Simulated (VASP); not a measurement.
# LaGaO3 (R-3c) in VASP: single point with r2SCAN

Aim: the single point of LaGaO3 with r2SCAN.

All numbers are computed with VASP 6.6.1; they aren't measurements. Logs are shortened: lines on timing, memory, paths and dates and some standing lists are left out, and cuts for length are marked.

## 1. The cell of the first run

The structure is trigonal, space group R-3c (No. 167). Conventional cell: a = 5.531 Å, b = 5.531 Å, c = 13.350 Å, α = 90.00°, β = 90.00°, γ = 120.00°. La (site symmetry 32) has 12 O at 2.43 to 3.10 Å within 3.2 Å. Within 2.6 Å of Ga (site symmetry -3) lie 6 O at 1.98 Å. Within 2.6 Å of O (site symmetry 2) lie 2 Ga at 1.98 Å and 1 La at 2.43 Å.

## 2. Single point, r2SCAN

File POSCAR:

```
LaGaO3
1.0
    2.7653599506      1.5965813102      4.4501237453
   -2.7653599506      1.5965813102      4.4501237453
    0.0000000000     -3.1931626254      4.4501237435
La Ga O
2 2 6
Direct
    0.2500000000      0.2500000000      0.2500000000
    0.7500000000      0.7500000000      0.7500000000
    0.0000000000      0.0000000000      0.0000000000
    0.5000000000      0.5000000000      0.5000000000
    0.8110505198      0.6889494802      0.2500000000
    0.2500000000      0.8110505198      0.6889494802
    0.6889494802      0.2500000000      0.8110505198
    0.1889494802      0.3110505198      0.7500000000
    0.7500000000      0.1889494802      0.3110505198
    0.3110505198      0.7500000000      0.1889494802
```

File INCAR.step1:

```
SYSTEM = LaGaO3
PREC     = Accurate       ! precision mode
ENCUT    = 520            ! plane-wave cutoff, eV
ISMEAR   = -1             ! smearing method
SIGMA    = 0.02           ! smearing width, eV
LREAL    = .FALSE.        ! projectors in reciprocal space
LASPH    = .TRUE.         ! aspherical terms in the spheres
NELM     = 100            ! most SCF steps
NBANDS   = 53             ! bands
GGA      = PE             ! functional
ALGO     = Normal         ! electronic algorithm
EDIFF    = 1E-4           ! SCF threshold, eV
LWAVE    = .TRUE.         ! write WAVECAR
LCHARG   = .FALSE.        ! write CHGCAR
```

File INCAR.step2:

```
SYSTEM = LaGaO3
PREC     = Accurate       ! precision mode
ENCUT    = 520            ! plane-wave cutoff, eV
EDIFF    = 1E-6           ! SCF threshold, eV
ISMEAR   = -1             ! smearing method
SIGMA    = 0.02           ! smearing width, eV
LREAL    = .FALSE.        ! projectors in reciprocal space
LASPH    = .TRUE.         ! aspherical terms in the spheres
NELM     = 100            ! most SCF steps
ALGO     = Normal         ! electronic algorithm
ISIF     = 2              ! what is computed and relaxed
LWAVE    = .FALSE.        ! write WAVECAR
LCHARG   = .TRUE.         ! write CHGCAR
METAGGA  = R2SCAN         ! meta-GGA
LMIXTAU  = .TRUE.       
LELF     = .TRUE.         ! ELF
LVHAR    = .TRUE.       
NBANDS   = 53             ! bands
ISTART   = 1
```

File KPOINTS:

```
Automatic mesh
0
G
  6 6 6
  0 0 0
```

Potentials or basis: VASP PAW PBE potentials, release 64 (La, Ga_d, O).

On the command line:

```bash
$ cat potpaw_PBE.64/La/POTCAR potpaw_PBE.64/Ga_d/POTCAR potpaw_PBE.64/O/POTCAR > POTCAR
$ cp INCAR.step1 INCAR
$ mpirun -np 1 vasp_std > vasp.out
$ cp INCAR.step2 INCAR
$ mpirun -np 1 vasp_std > vasp.out
```

OUTCAR:

```text
SYSTEM = LaGaO3
   PREC = Accurate
   ENCUT = 520
   EDIFF = 1E-6
   ISMEAR = -1
   LREAL = .FALSE.
   LASPH = .TRUE.
   NELM = 100
   ISIF = 2
   METAGGA = R2SCAN
   ISTART = 1

 ion  position               nearest neighbor table
   1  0.250  0.250  0.250-   6 2.43   7 2.43   5 2.43   8 2.76   8 2.76  10 2.76   9 2.76  10 2.76
                             9 2.76
   2  0.750  0.750  0.750-   9 2.43  10 2.43   8 2.43   5 2.76   5 2.76   6 2.76   7 2.76   7 2.76
                             6 2.76
   3  0.000  0.000  0.000-   5 1.98   8 1.98   6 1.98   9 1.98   7 1.98  10 1.98
   4  0.500  0.500  0.500-   5 1.98   8 1.98   7 1.98  10 1.98   9 1.98   6 1.98
   5  0.811  0.689  0.250-   3 1.98   4 1.98   1 2.43   2 2.76   2 2.76
   6  0.250  0.811  0.689-   3 1.98   4 1.98   1 2.43   2 2.76   2 2.76
   7  0.689  0.250  0.811-   4 1.98   3 1.98   1 2.43   2 2.76   2 2.76
   8  0.189  0.311  0.750-   3 1.98   4 1.98   2 2.43   1 2.76   1 2.76
   9  0.750  0.189  0.311-   3 1.98   4 1.98   2 2.43   1 2.76   1 2.76
  10  0.311  0.750  0.189-   4 1.98   3 1.98   2 2.43   1 2.76   1 2.76

  LATTYP: Found a trigonal (rhomboedric) cell.
 ALAT       =     5.4772154317
 COS(alpha) =     0.4901837346

  Lattice vectors:

 A1 = (   2.7653599506,   1.5965813102,   4.4501237453)
 A2 = (  -2.7653599506,   1.5965813102,   4.4501237453)
 A3 = (   0.0000000000,  -3.1931626254,   4.4501237435)

Analysis of symmetry for initial positions (statically):
=====================================================================
 Subroutine PRICEL returns:
 Original cell was already a primitive cell.

 Routine SETGRP: Setting up the symmetry group for a
 trigonal (rhombohedral) supercell.

 Subroutine GETGRP returns: Found 12 space group operations
 (whereof  6 operations were pure point group operations)
 out of a pool of 12 trial point group operations.

The static configuration has the point symmetry S_6 .
 The point group associated with its full space group is D_3d.

Analysis of symmetry for dynamics (positions and initial velocities):
=====================================================================
 Subroutine PRICEL returns:
 Original cell was already a primitive cell.

 Routine SETGRP: Setting up the symmetry group for a
 trigonal (rhombohedral) supercell.

 Subroutine GETGRP returns: Found 12 space group operations
 (whereof  6 operations were pure point group operations)
 out of a pool of 12 trial point group operations.

The dynamic configuration has the point symmetry S_6 .
 The point group associated with its full space group is D_3d.

 Subroutine INISYM returns: Found 12 space group operations
 (whereof  6 operations are pure point group operations),
 and found     1 'primitive' translations

----------------------------------------------------------------------------------------

                                     Primitive cell

  volume of cell :     117.8870

  direct lattice vectors                    reciprocal lattice vectors
     2.765359951  1.596581310  4.450123745     0.180808289  0.104389714  0.074904284
    -2.765359951  1.596581310  4.450123745    -0.180808289  0.104389714  0.074904284
     0.000000000 -3.193162625  4.450123743     0.000000000 -0.208779428  0.074904284

  length of vectors
     5.477215432  5.477215432  5.477215432     0.221809606  0.221809606  0.221809606

  position of ions in fractional coordinates (direct lattice)
     0.250000000  0.250000000  0.250000000
     0.750000000  0.750000000  0.750000000
     0.000000000  0.000000000  0.000000000
     0.500000000  0.500000000  0.500000000
     0.811050520  0.688949480  0.250000000
     0.250000000  0.811050520  0.688949480
     0.688949480  0.250000000  0.811050520
     0.188949480  0.311050520  0.750000000
     0.750000000  0.188949480  0.311050520
     0.311050520  0.750000000  0.188949480

  ion indices of the primitive-cell ions
   primitive index   ion index
                 1           1
                 2           2
                 3           3
                 4           4
                 5           5
                 6           6
                 7           7
                 8           8
                 9           9
                10          10

----------------------------------------------------------------------------------------

 KPOINTS: Automatic mesh

Automatic generation of k-mesh.
 Grid dimensions read from file:
 generate k-points for:    6    6    6

 Generating k-lattice:

  Cartesian coordinates                     Fractional coordinates (reciprocal lattice)
     0.030134715  0.017398286  0.012484047     0.166666667 -0.000000000  0.000000000
    -0.030134715  0.017398286  0.012484047    -0.000000000  0.166666667  0.000000000
     0.000000000 -0.034796571  0.012484047     0.000000000  0.000000000  0.166666667

  Length of vectors
     0.036968268  0.036968268  0.036968268

  Shift w.r.t. Gamma in fractional coordinates (k-lattice)
     0.000000000  0.000000000  0.000000000

 Subroutine IBZKPT returns following result:
 ===========================================

 Found     32 irreducible k-points:

 Following reciprocal coordinates:
            Coordinates               Weight
  0.000000  0.000000  0.000000      1.000000
  0.166667  0.000000 -0.000000      6.000000
  0.333333 -0.000000 -0.000000      6.000000
  0.500000  0.000000  0.000000      3.000000
  0.166667  0.166667 -0.000000      6.000000
  0.333333  0.166667 -0.000000     12.000000
[... 16 lines left out ...]
  0.500000  0.500000  0.166667      6.000000
 -0.333333  0.500000  0.166667     12.000000
 [... further k-points ...]
   k-points           NKPTS =     32   k-points in BZ     NKDIM =     32   number of bands    NBANDS=     53
   number of dos      NEDOS =    301   number of ions     NIONS =     10
   total plane-waves  NPLWV =  74088
   dimension x,y,z NGX =    42 NGY =   42 NGZ =   42
   dimension x,y,z NGXF=    84 NGYF=   84 NGZF=   84
   ions per type =               2   2   6
   NGX,Y,Z   is equivalent  to a cutoff of  12.75, 12.75, 12.75 a.u.
   NGXF,Y,Z  is equivalent  to a cutoff of  25.50, 25.50, 25.50 a.u.
 SYSTEM =  LaGaO3
   PREC   = accura    normal or accurate (medium, high low for compatibility)
   ISTART =      1    job   : 0-new  1-cont  2-samecut
   ICHARG =      0    charge: 1-file 2-atom 10-const
   ISPIN  =      1    spin polarized calculation?
   LNONCOLLINEAR =      F non collinear calculations
   LSORBIT =      F    spin-orbit coupling
   LASPH  =      T    aspherical Exc in radial PAW
   ENCUT  =  520.0 eV  38.22 Ry    6.18 a.u.  10.18 10.18 10.18*2*pi/ulx,y,z
   NELM   =    100;   NELMIN=  2; NELMDL=  0     # of ELM steps
   EDIFF  = 0.1E-05   stopping-criterion for ELM
   LREAL  =      F    real-space projection
   EDIFFG = 0.1E-04   stopping-criterion for IOM
   NSW    =      0    number of steps for IOM
   IBRION =     -1    ionic relax: 0-MD 1-quasi-New 2-CG
   NFREE  =      0    steps in history (QN), initial steepest desc. (CG)
   ISIF   =      2    stress and relaxation
   ISYM   =      2    0-nonsym 1-usesym 2-fastsym
   POTIM  = 0.5000    time-step for ionic-motion
   TEBEG  =    0.0;   TEEND  =   0.0 temperature during run
   PSTRESS=    0.0 pullay stress
   NELECT =      84.0000    total number of electrons
   NUPDOWN=      -1.0000    fix difference up-down
   EMIN   =  10.00;   EMAX   =-10.00  energy-range for DOS
   EFERMI =   0.00;   METHOD = LEGACY
   ISMEAR =    -1;   SIGMA  =   0.02  broadening in eV -4-tet -1-fermi 0-gaus
   EFERMI_NEDOS =   21; number of points for ismear=-14 and -15
   IALGO  =     38    algorithm
   IMIX   =      4    mixing-type and parameters
     AMIX     =   0.40;   BMIX     =  1.00
     AMIX_MAG =   1.60;   BMIX_MAG =  1.00
  volume/ion in A,a.u.               =      11.79        79.55
  Fermi-wavevector in a.u.,A,eV,Ry     =   1.462220  2.763194 29.090425  2.138086
  Thomas-Fermi vector in A             =   2.578459
   LORBIT       =      0    0 simple, 1 ext, 2 COOP (PROOUT), +10 PAW based schemes
   METAGGA = R2SCAN    functional components
   LHFCALC =     F    Hartree Fock is set to
   AEXX    =    0.0000 exact exchange contribution
   IVDW    =     0    specifies the selected vdW correction
   LEPSILON=     F    determine dielectric tensor
   LRPA    =     F    only Hartree local field effects (RPA)
 non-spin polarized calculation
  energy-cutoff  :      520.00
  volume of cell :      117.89
 maximum number of plane-waves:      3196
 NGX is ok and might be reduce to    42
   NGX = 21   NGY = 21   NGZ = 21

 number of electron      84.0000022 magnetization

 Free energy of the ion-electron system (eV)
  ---------------------------------------------------
  ext. energy  EPLUGINS =         0.00000000
  ---------------------------------------------------
  free energy    TOTEN  =      -148.08977298 eV

  energy without entropy =     -148.08977298  energy(sigma->0) =     -148.08977298

 E-fermi :   6.8775     XC(G=0): -12.5793

 val. band max:        6.4544495433   @ k =  -0.3333   0.3333   0.0000
 cond. band min:      10.8951652233   @ k =   0.0000   0.0000   0.0000
 fundamental gap:      4.4407156801
 Fermi energy:         6.8775228728

 k-point     1 :       0.0000    0.0000    0.0000
  band No.  band energies     occupation
      1     -24.6234      2.00000
      2     -24.4308      2.00000
      3     -12.2384      2.00000
      4     -11.3177      2.00000
      5     -11.3177      2.00000
      6     -11.2939      2.00000
[... 45 lines left out ...]
     52      12.1518      0.00000
     53      12.1606      0.00000

 k-point     2 :       0.1667    0.0000   -0.0000
  band No.  band energies     occupation
      1     -24.6088      2.00000
      2     -24.4420      2.00000
      3     -12.2984      2.00000
      4     -11.5385      2.00000
      5     -11.3719      2.00000
      6     -11.2980      2.00000
[... 45 lines left out ...]
     52      12.1023      0.00000
     53      12.1812      0.00000
[... 1174 lines left out ...]
     52      12.0924      0.00000
     53      12.1135      0.00000

 k-point    24 :      -0.3333    0.5000    0.1667
  band No.  band energies     occupation
      1     -24.5329      2.00000
      2     -24.5013      2.00000
      3     -12.5307      2.00000
      4     -12.1531      2.00000
      5     -11.5739      2.00000
      6     -11.3664      2.00000
[... 45 lines left out ...]
     52      12.0972      0.00000
     53      12.1244      0.00000

 [... further k-points ...]
[... 5 lines left out ...]
  --------------------------------------------------------------------------------------
  -------------------------------------------------------------------------------------
  Total        0.4142439      0.4142439      0.3781447      0.0000000      0.0000000      0.0000000
  in kB        5.6299002      5.6299002      5.1392839      0.0000000      0.0000000      0.0000000
  external PRESSURE =       5.4663614 kB  Pullay stress =       0.0000000 kB

 VOLUME and BASIS-vectors are now :
 -----------------------------------------------------------------------------
  energy-cutoff  :      520.00
  volume of cell :      117.89
      direct lattice vectors                 reciprocal lattice vectors
     2.765359951  1.596581310  4.450123745     0.180808289  0.104389714  0.074904284
    -2.765359951  1.596581310  4.450123745    -0.180808289  0.104389714  0.074904284
     0.000000000 -3.193162625  4.450123743     0.000000000 -0.208779428  0.074904284

 POSITION                                       TOTAL-FORCE (eV/Angst)
 -----------------------------------------------------------------------------------
      0.00000     -0.00000      3.33759         0.000000      0.000000     -0.000000
      0.00000     -0.00000     10.01278         0.000000     -0.000000     -0.000000
      0.00000      0.00000      0.00000         0.000000      0.000000     -0.000000
      0.00000     -0.00000      6.67519         0.000000      0.000000     -0.000000
      0.33765      1.59658      7.78772         0.040878      0.000000      0.000000
     -1.55151     -0.50587      7.78772        -0.020439      0.035401      0.000000
      1.21385     -1.09071      7.78772        -0.020439     -0.035401     -0.000000
     -0.33765     -1.59658      5.56265        -0.040878     -0.000000      0.000000
      1.55151      0.50587      5.56265         0.020439     -0.035401     -0.000000
     -1.21385      1.09071      5.56265         0.020439      0.035401      0.000000
 -----------------------------------------------------------------------------------
    total drift:                               -0.000000     -0.000000      0.000000

  FREE ENERGIE OF THE ION-ELECTRON SYSTEM (eV)
  ---------------------------------------------------
  free  energy   TOTEN  =      -148.0897729752 eV

  energy  without entropy=     -148.0897729752  energy(sigma->0) =     -148.08977298
```

Run time: 37 min. Hardware: 1 thread of Oxide Virtual Turin-like, shared host; peak memory 0.38 GiB.

Results:

```
Free energy            : -148.0898 eV
Pressure               : 0.5 GPa
Largest force          : 0.041 eV/Å
Band gap on the k mesh : 4.44 eV (least direct gap 4.59 eV)
```

Forces on the atoms (eV/Å):
```
La   0.000  0.000  0.000
La   0.000  0.000  0.000
Ga   0.000  0.000  0.000
Ga   0.000  0.000  0.000
O    0.041  0.000  0.000
O   -0.020  0.035  0.000
O   -0.020 -0.035  0.000
O   -0.041  0.000  0.000
O    0.020 -0.035  0.000
O    0.020  0.035  0.000
```

Levels at points of the mesh, in eV from the valence-band top:
```
           k point  band 39  band 40  band 41  band 42  band 43  band 44  band 45  band 46
(0.00, 0.00, 0.00)    -0.33    -0.19    -0.19    -0.15     4.44     4.94     4.94     5.38
(0.50, 0.00, 0.00)    -0.44    -0.44    -0.15    -0.15     5.28     5.28     5.33     5.33
(0.50, 0.50, 0.00)    -0.85    -0.77    -0.27    -0.02     5.30     5.31     5.34     5.45
(0.50, 0.50, 0.50)    -0.61    -0.61    -0.61    -0.61     5.39     5.39     5.40     5.40
```

Caveat: the PAW data sets were made with another functional, which shifts forces and pressure a little; spin-orbit coupling is left out, which moves the levels of the heavy elements. r2SCAN opens gaps a little over a GGA but as a rule still falls short of measured ones.
